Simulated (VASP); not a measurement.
Wanted: the native input for a VASP 6.6.1 run.

```yaml
Task: single point
Functional: PBEsol
Potentials_or_basis: VASP PAW PBE potentials, release 64 (La, Ag)
Cutoff: 520 eV
k_mesh: 6 × 6 × 6
Occupations: gaussian, width 0.05 eV
Spin: no spin polarisation
Dipole_correction: no
Further_INCAR_settings: ALGO = Normal; EDIFF = 1e-07; NBANDS = 30
```

The structure of LaAg3 lies in POSCAR:

```
LaAg3
1.0
    0.0000000000      3.5217337869      3.5217337869
    3.5217337869      0.0000000000      3.5217337869
    3.5217337869      3.5217337869      0.0000000000
La Ag
1 3
Direct
    0.0000000000      0.0000000000      0.0000000000
    0.2500000000      0.2500000000      0.2500000000
    0.7500000000      0.7500000000      0.7500000000
    0.5000000000      0.5000000000      0.5000000000
```

The input as run:

INCAR

```
ALGO = Normal
EDIFF = 1E-7
ENCUT = 520
GGA = PS
ISIF = 2
ISMEAR = 0
LASPH = T
LCHARG = T
LELF = T
LREAL = F
LVHAR = T
LWAVE = F
NBANDS = 30
NELM = 60
PREC = Accurate
SIGMA = 0.05
```

KPOINTS

```
k-points
0
Gamma
  6 6 6
```

Potentials or basis: VASP PAW PBE potentials, release 64 (La, Ag).

Command:

```sh
$ cat potpaw_PBE.64/La/POTCAR potpaw_PBE.64/Ag/POTCAR > POTCAR
$ mpirun -np 1 vasp_std > vasp.out
```

Results of the run:

| Property | Result |
| --- | --- |
| Pressure | -0.1 GPa |
| Band gap on the k mesh | zero (bands 22 and 23 overlap by 0.96 eV) |

Caveat: the PAW data sets were made with another functional, which shifts forces and pressure a little; spin-orbit coupling is left out, which moves the levels of the heavy elements.

Run time: 37 s on 1 thread of Intel(R) Xeon(R) 6975P-C (Granite Rapids), with other jobs on the host, peak memory 0.26 GiB.
